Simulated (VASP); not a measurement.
# BaGe3Pt (I4mm) in VASP: single point with r2SCAN

Aim: the single point of BaGe3Pt with r2SCAN.

Everything below comes from runs of VASP 6.6.1. Logs are shortened: lines on timing, memory, paths and dates and some standing lists are left out, and cuts for length are marked.

### Step 1. The cell of the first run

The structure is tetragonal, space group I4mm (No. 107). The conventional cell has a = 4.594 Å, b = 4.594 Å, c = 10.288 Å, α = 90.00°, β = 90.00°, γ = 90.00°. Within 4.5 Å of Ba (site symmetry 4mm) lie 13 Ge at 3.41 to 4.12 Å and 5 Pt at 3.60 Å. Pt (site symmetry 4mm) has 5 Ge at 2.53 to 2.56 Å within 3.3 Å. Ge (site symmetry 4mm) has 1 Pt at 2.56 Å and 4 Ge at 2.76 Å within 3.4 Å. Within 3.3 Å of Ge (site symmetry 2mm) lie 2 Pt at 2.53 Å and 6 Ge at 2.76 to 3.25 Å.

### Step 2. Single point, r2SCAN

Input file POSCAR:

```
BaGe3Pt
1.0
    0.0000000000      4.5937056265      0.0000002250
    4.5937056265      0.0000000000      0.0000002250
    2.2968530652      2.2968530652     -5.1440983951
Ba Pt Ge
1 1 3
Direct
    0.0000879269      0.0000879269     -0.0001758539
    0.6498957392      0.6498957392      0.7002085215
    0.4006323608      0.4006323608      0.1987352785
    0.7525419865      0.2525419865      0.4949160269
    0.2525419865      0.7525419865      0.4949160269
```

Input file INCAR.step1:

```
SYSTEM = BaGe3Pt
PREC = Accurate
ENCUT = 520
ISMEAR = -1
SIGMA = 0.0279
LREAL = .False.
LASPH = .True.
NELM = 80
NBANDS = 39
GGA = PE
ALGO = Normal
EDIFF = 1E-4
LWAVE = .True.
LCHARG = .False.
```

Input file INCAR.step2:

```
SYSTEM = BaGe3Pt
PREC = Accurate
ENCUT = 520
EDIFF = 1E-6
ISMEAR = -1
SIGMA = 0.0279
LREAL = .False.
LASPH = .True.
NELM = 80
ALGO = Normal
ISIF = 2
LWAVE = .False.
LCHARG = .False.
METAGGA = R2SCAN
LMIXTAU = .True.
NBANDS = 39
ISTART = 1
```

Input file KPOINTS:

```
Automatic mesh
0
Gamma
  6 6 6
  0 0 0
```

Potentials or basis: VASP PAW PBE potentials, release 64 (Ba_sv, Pt, Ge_d).

Run with:

```console
$ cat potpaw_PBE.64/Ba_sv/POTCAR potpaw_PBE.64/Pt/POTCAR potpaw_PBE.64/Ge_d/POTCAR > POTCAR
$ cp INCAR.step1 INCAR
$ mpirun -np 1 vasp_std > vasp.out
$ cp INCAR.step2 INCAR
$ mpirun -np 1 vasp_std > vasp.out
```

OUTCAR:

```text
SYSTEM = BaGe3Pt
   PREC = Accurate
   ENCUT = 520
   EDIFF = 1E-6
   ISMEAR = -1
   LREAL = .False.
   LASPH = .True.
   NELM = 80
   ISIF = 2
   METAGGA = R2SCAN
   ISTART = 1

 ion  position               nearest neighbor table
   1  0.000  0.000  1.000-   3 3.41   3 3.41   3 3.41   3 3.41   5 3.43   4 3.43   5 3.43   4 3.43
                             5 3.47   4 3.47   4 3.47   5 3.47   2 3.60   2 3.60   2 3.60   2 3.60
   2  0.650  0.650  0.700-   4 2.53   5 2.53   5 2.53   4 2.53   3 2.56   1 3.60   1 3.60   1 3.60
                             1 3.60   1 3.60
   3  0.401  0.401  0.199-   2 2.56   4 2.76   5 2.76   5 2.76   4 2.76   1 3.41   1 3.41   1 3.41
                             1 3.41
   4  0.753  0.253  0.495-   2 2.53   2 2.53   3 2.76   3 2.76   1 3.43   1 3.43   1 3.47   1 3.47

   5  0.253  0.753  0.495-   2 2.53   2 2.53   3 2.76   3 2.76   1 3.43   1 3.43   1 3.47   1 3.47

  LATTYP: Found a body centered tetragonal cell.
 ALAT       =     4.5937056265
 C/A-ratio  =     2.2396291963

  Lattice vectors:

 A1 = (  -2.2968530652,   2.2968525613,   5.1440986201)
 A2 = (   2.2968525613,  -2.2968530652,   5.1440986201)
 A3 = (   2.2968530652,   2.2968530652,  -5.1440983951)

Analysis of symmetry for initial positions (statically):
=====================================================================
 Subroutine PRICEL returns:
 Original cell was already a primitive cell.

 Routine SETGRP: Setting up the symmetry group for a
 body centered tetragonal supercell.

 Subroutine GETGRP returns: Found  8 space group operations
 (whereof  8 operations were pure point group operations)
 out of a pool of 16 trial point group operations.

The static configuration has the point symmetry C_4v.

Analysis of symmetry for dynamics (positions and initial velocities):
=====================================================================
 Subroutine PRICEL returns:
 Original cell was already a primitive cell.

 Routine SETGRP: Setting up the symmetry group for a
 body centered tetragonal supercell.

 Subroutine GETGRP returns: Found  8 space group operations
 (whereof  8 operations were pure point group operations)
 out of a pool of 16 trial point group operations.

The dynamic configuration has the point symmetry C_4v.

 Subroutine INISYM returns: Found  8 space group operations
 (whereof  8 operations are pure point group operations),
 and found     1 'primitive' translations

----------------------------------------------------------------------------------------

                                     Primitive cell

  volume of cell :     108.5514

  direct lattice vectors                    reciprocal lattice vectors
     0.000000000  4.593705627  0.000000225    -0.000000005  0.217689173  0.097198769
     4.593705627  0.000000000  0.000000225     0.217689173 -0.000000005  0.097198769
     2.296853065  2.296853065 -5.144098395     0.000000010  0.000000010 -0.194397517

  length of vectors
     4.593705627  4.593705627  6.083815933     0.238403391  0.238403391  0.194397517

  position of ions in fractional coordinates (direct lattice)
     0.000087927  0.000087927  0.999824146
     0.649895739  0.649895739  0.700208522
     0.400632361  0.400632361  0.198735279
     0.752541986  0.252541986  0.494916027
     0.252541986  0.752541986  0.494916027

  ion indices of the primitive-cell ions
   primitive index   ion index
                 1           1
                 2           2
                 3           3
                 4           4
                 5           5

----------------------------------------------------------------------------------------

 KPOINTS: Automatic mesh

Automatic generation of k-mesh.
 Grid dimensions read from file:
 generate k-points for:    6    6    6

 Generating k-lattice:

  Cartesian coordinates                     Fractional coordinates (reciprocal lattice)
    -0.000000001  0.036281529  0.016199795     0.166666667 -0.000000000  0.000000000
     0.036281529 -0.000000001  0.016199795    -0.000000000  0.166666667  0.000000000
     0.000000002  0.000000002 -0.032399586     0.000000000  0.000000000  0.166666667

  Length of vectors
     0.039733898  0.039733898  0.032399586

  Shift w.r.t. Gamma in fractional coordinates (k-lattice)
     0.000000000  0.000000000  0.000000000

 Subroutine IBZKPT returns following result:
 ===========================================

 Found     30 irreducible k-points:

 Following reciprocal coordinates:
            Coordinates               Weight
  0.000000  0.000000  0.000000      1.000000
  0.166667 -0.000000 -0.000000      8.000000
  0.333333  0.000000 -0.000000      8.000000
  0.500000  0.000000 -0.000000      4.000000
  0.166667  0.166667 -0.000000      8.000000
  0.333333  0.166667  0.000000     16.000000
[... 16 lines left out ...]
 -0.333333 -0.333333  0.166667      4.000000
 -0.166667 -0.333333  0.166667     16.000000
 [... further k-points ...]
   k-points           NKPTS =     30   k-points in BZ     NKDIM =     30   number of bands    NBANDS=     39
   number of dos      NEDOS =    301   number of ions     NIONS =      5
   total plane-waves  NPLWV =  62208
   dimension x,y,z NGX =    36 NGY =   36 NGZ =   48
   dimension x,y,z NGXF=    72 NGYF=   72 NGZF=   96
   ions per type =               1   1   3
   NGX,Y,Z   is equivalent  to a cutoff of  13.03, 13.03, 13.12 a.u.
   NGXF,Y,Z  is equivalent  to a cutoff of  26.06, 26.06, 26.23 a.u.
 SYSTEM =  BaGe3Pt
   PREC   = accura    normal or accurate (medium, high low for compatibility)
   ISTART =      1    job   : 0-new  1-cont  2-samecut
   ICHARG =      0    charge: 1-file 2-atom 10-const
   ISPIN  =      1    spin polarized calculation?
   LNONCOLLINEAR =      F non collinear calculations
   LSORBIT =      F    spin-orbit coupling
   LASPH  =      T    aspherical Exc in radial PAW
   ENCUT  =  520.0 eV  38.22 Ry    6.18 a.u.   8.54  8.54 11.31*2*pi/ulx,y,z
   NELM   =     80;   NELMIN=  2; NELMDL=  0     # of ELM steps
   EDIFF  = 0.1E-05   stopping-criterion for ELM
   LREAL  =      F    real-space projection
   EDIFFG = 0.1E-04   stopping-criterion for IOM
   NSW    =      0    number of steps for IOM
   IBRION =     -1    ionic relax: 0-MD 1-quasi-New 2-CG
   NFREE  =      0    steps in history (QN), initial steepest desc. (CG)
   ISIF   =      2    stress and relaxation
   ISYM   =      2    0-nonsym 1-usesym 2-fastsym
   POTIM  = 0.5000    time-step for ionic-motion
   TEBEG  =    0.0;   TEEND  =   0.0 temperature during run
   PSTRESS=    0.0 pullay stress
   NELECT =      62.0000    total number of electrons
   NUPDOWN=      -1.0000    fix difference up-down
   EMIN   =  10.00;   EMAX   =-10.00  energy-range for DOS
   EFERMI =   0.00;   METHOD = LEGACY
   ISMEAR =    -1;   SIGMA  =   0.03  broadening in eV -4-tet -1-fermi 0-gaus
   EFERMI_NEDOS =   21; number of points for ismear=-14 and -15
   IALGO  =     38    algorithm
   IMIX   =      4    mixing-type and parameters
     AMIX     =   0.40;   BMIX     =  1.00
     AMIX_MAG =   1.60;   BMIX_MAG =  1.00
  volume/ion in A,a.u.               =      21.71       146.51
  Fermi-wavevector in a.u.,A,eV,Ry     =   1.358293  2.566802 25.102210  1.844960
  Thomas-Fermi vector in A             =   2.485139
   LORBIT       =      0    0 simple, 1 ext, 2 COOP (PROOUT), +10 PAW based schemes
   METAGGA = R2SCAN    functional components
   LHFCALC =     F    Hartree Fock is set to
   AEXX    =    0.0000 exact exchange contribution
   IVDW    =     0    specifies the selected vdW correction
   LEPSILON=     F    determine dielectric tensor
   LRPA    =     F    only Hartree local field effects (RPA)
 non-spin polarized calculation
  energy-cutoff  :      520.00
  volume of cell :      108.55
 maximum number of plane-waves:      2938
 NGX is ok and might be reduce to    36
   NGX = 17   NGY = 17   NGZ = 23

 number of electron      62.0000004 magnetization

 Free energy of the ion-electron system (eV)
  ---------------------------------------------------
  ext. energy  EPLUGINS =         0.00000000
  ---------------------------------------------------
  free energy    TOTEN  =      -122.84403517 eV

  energy without entropy =     -122.83888602  energy(sigma->0) =     -122.84146060

 E-fermi :   6.0496     XC(G=0): -11.7441

 val. band max:        6.0368997627   @ k =  -0.1667   0.0000   0.1667
 cond. band min:       6.0623967334   @ k =  -0.1667  -0.1667   0.3333
 fundamental gap:      0.0254969707
 Fermi energy:         6.0496213860

 k-point     1 :       0.0000    0.0000    0.0000
  band No.  band energies     occupation
      1     -22.4226      2.00000
      2     -19.2993      2.00000
      3     -19.2899      2.00000
      4     -19.2724      2.00000
      5     -19.2649      2.00000
      6     -19.2649      2.00000
[... 31 lines left out ...]
     38      10.6572      0.00000
     39      12.2838      0.00000

 k-point     2 :       0.1667   -0.0000   -0.0000
  band No.  band energies     occupation
      1     -22.4187      2.00000
      2     -19.2989      2.00000
      3     -19.2846      2.00000
      4     -19.2748      2.00000
      5     -19.2647      2.00000
      6     -19.2643      2.00000
[... 31 lines left out ...]
     38      11.1891      0.00000
     39      12.0388      0.00000

 k-point     3 :       0.3333    0.0000   -0.0000
  band No.  band energies     occupation
      1     -22.4111      2.00000
      2     -19.2965      2.00000
      3     -19.2807      2.00000
      4     -19.2711      2.00000
      5     -19.2633      2.00000
      6     -19.2630      2.00000
[... 31 lines left out ...]
     38      11.8428      0.00000
     39      11.9606      0.00000

 k-point     4 :       0.5000    0.0000   -0.0000
  band No.  band energies     occupation
      1     -22.4072      2.00000
      2     -19.2931      2.00000
      3     -19.2857      2.00000
      4     -19.2662      2.00000
      5     -19.2628      2.00000
      6     -19.2496      2.00000
[... 31 lines left out ...]
     38      11.7000      0.00000
     39      12.1708      0.00000
[... 754 lines left out ...]
     38      11.2582      0.00000
     39      11.8201      0.00000

 k-point    23 :      -0.3333   -0.3333    0.1667
  band No.  band energies     occupation
      1     -22.4014      2.00000
      2     -19.2965      2.00000
      3     -19.2879      2.00000
      4     -19.2711      2.00000
      5     -19.2587      2.00000
      6     -19.2574      2.00000
[... 31 lines left out ...]
     38      11.8461      0.00000
     39      12.5459      0.00000

 k-point    24 :      -0.1667   -0.3333    0.1667
  band No.  band energies     occupation
      1     -22.4072      2.00000
      2     -19.2969      2.00000
      3     -19.2830      2.00000
      4     -19.2699      2.00000
      5     -19.2654      2.00000
      6     -19.2589      2.00000
[... 31 lines left out ...]
     38      10.8847      0.00000
     39      11.9121      0.00000

 [... further k-points ...]
[... 5 lines left out ...]
  --------------------------------------------------------------------------------------
  -------------------------------------------------------------------------------------
  Total        0.2781416      0.2781416      0.3637678      0.0000000     -0.0000000     -0.0000000
  in kB        4.1052624      4.1052624      5.3690723      0.0000000     -0.0000001     -0.0000001
  external PRESSURE =       4.5265324 kB  Pullay stress =       0.0000000 kB

 VOLUME and BASIS-vectors are now :
 -----------------------------------------------------------------------------
  energy-cutoff  :      520.00
  volume of cell :      108.55
      direct lattice vectors                 reciprocal lattice vectors
     0.000000000  4.593705627  0.000000225    -0.000000005  0.217689173  0.097198769
     4.593705627  0.000000000  0.000000225     0.217689173 -0.000000005  0.097198769
     2.296853065  2.296853065 -5.144098395     0.000000010  0.000000010 -0.194397517

 POSITION                                       TOTAL-FORCE (eV/Angst)
 -----------------------------------------------------------------------------------
      2.29685      2.29685     -5.14319        -0.000000     -0.000000      0.031589
      4.59371      4.59371     -3.60194         0.000000      0.000000     -0.000436
      2.29685      2.29685     -1.02231         0.000000      0.000000     -0.018941
      2.29685      4.59371     -2.54590         0.000000      0.000000     -0.006106
      4.59371      2.29685     -2.54590         0.000000      0.000000     -0.006106
 -----------------------------------------------------------------------------------
    total drift:                                0.000496      0.000496     -0.003163

  FREE ENERGIE OF THE ION-ELECTRON SYSTEM (eV)
  ---------------------------------------------------
  free  energy   TOTEN  =      -122.8440351748 eV

  energy  without entropy=     -122.8388860248  energy(sigma->0) =     -122.84146060
```

Wall time 5.9 min (1 thread of Intel Xeon Platinum 8259CL at 2.50GHz (Skylake/Cascade Lake), shared host); peak memory 0.33 GiB.

Results:

* Free energy: -122.8440 eV
* Pressure: 0.5 GPa
* Largest force: 0.032 eV/Å
* Band gap on the k mesh: zero (band 31 reaches 7.78 eV, above the bottom of band 32 at 5.32 eV)

Forces on the atoms (eV/Å):
```
Ba   0.000  0.000  0.032
Pt   0.000  0.000  0.000
Ge   0.000  0.000 -0.019
Ge   0.000  0.000 -0.006
Ge   0.000  0.000 -0.006
```

Caveat: the PAW data sets were made with another functional, which shifts forces and pressure a little; spin-orbit coupling is left out, which moves the levels of the heavy elements.
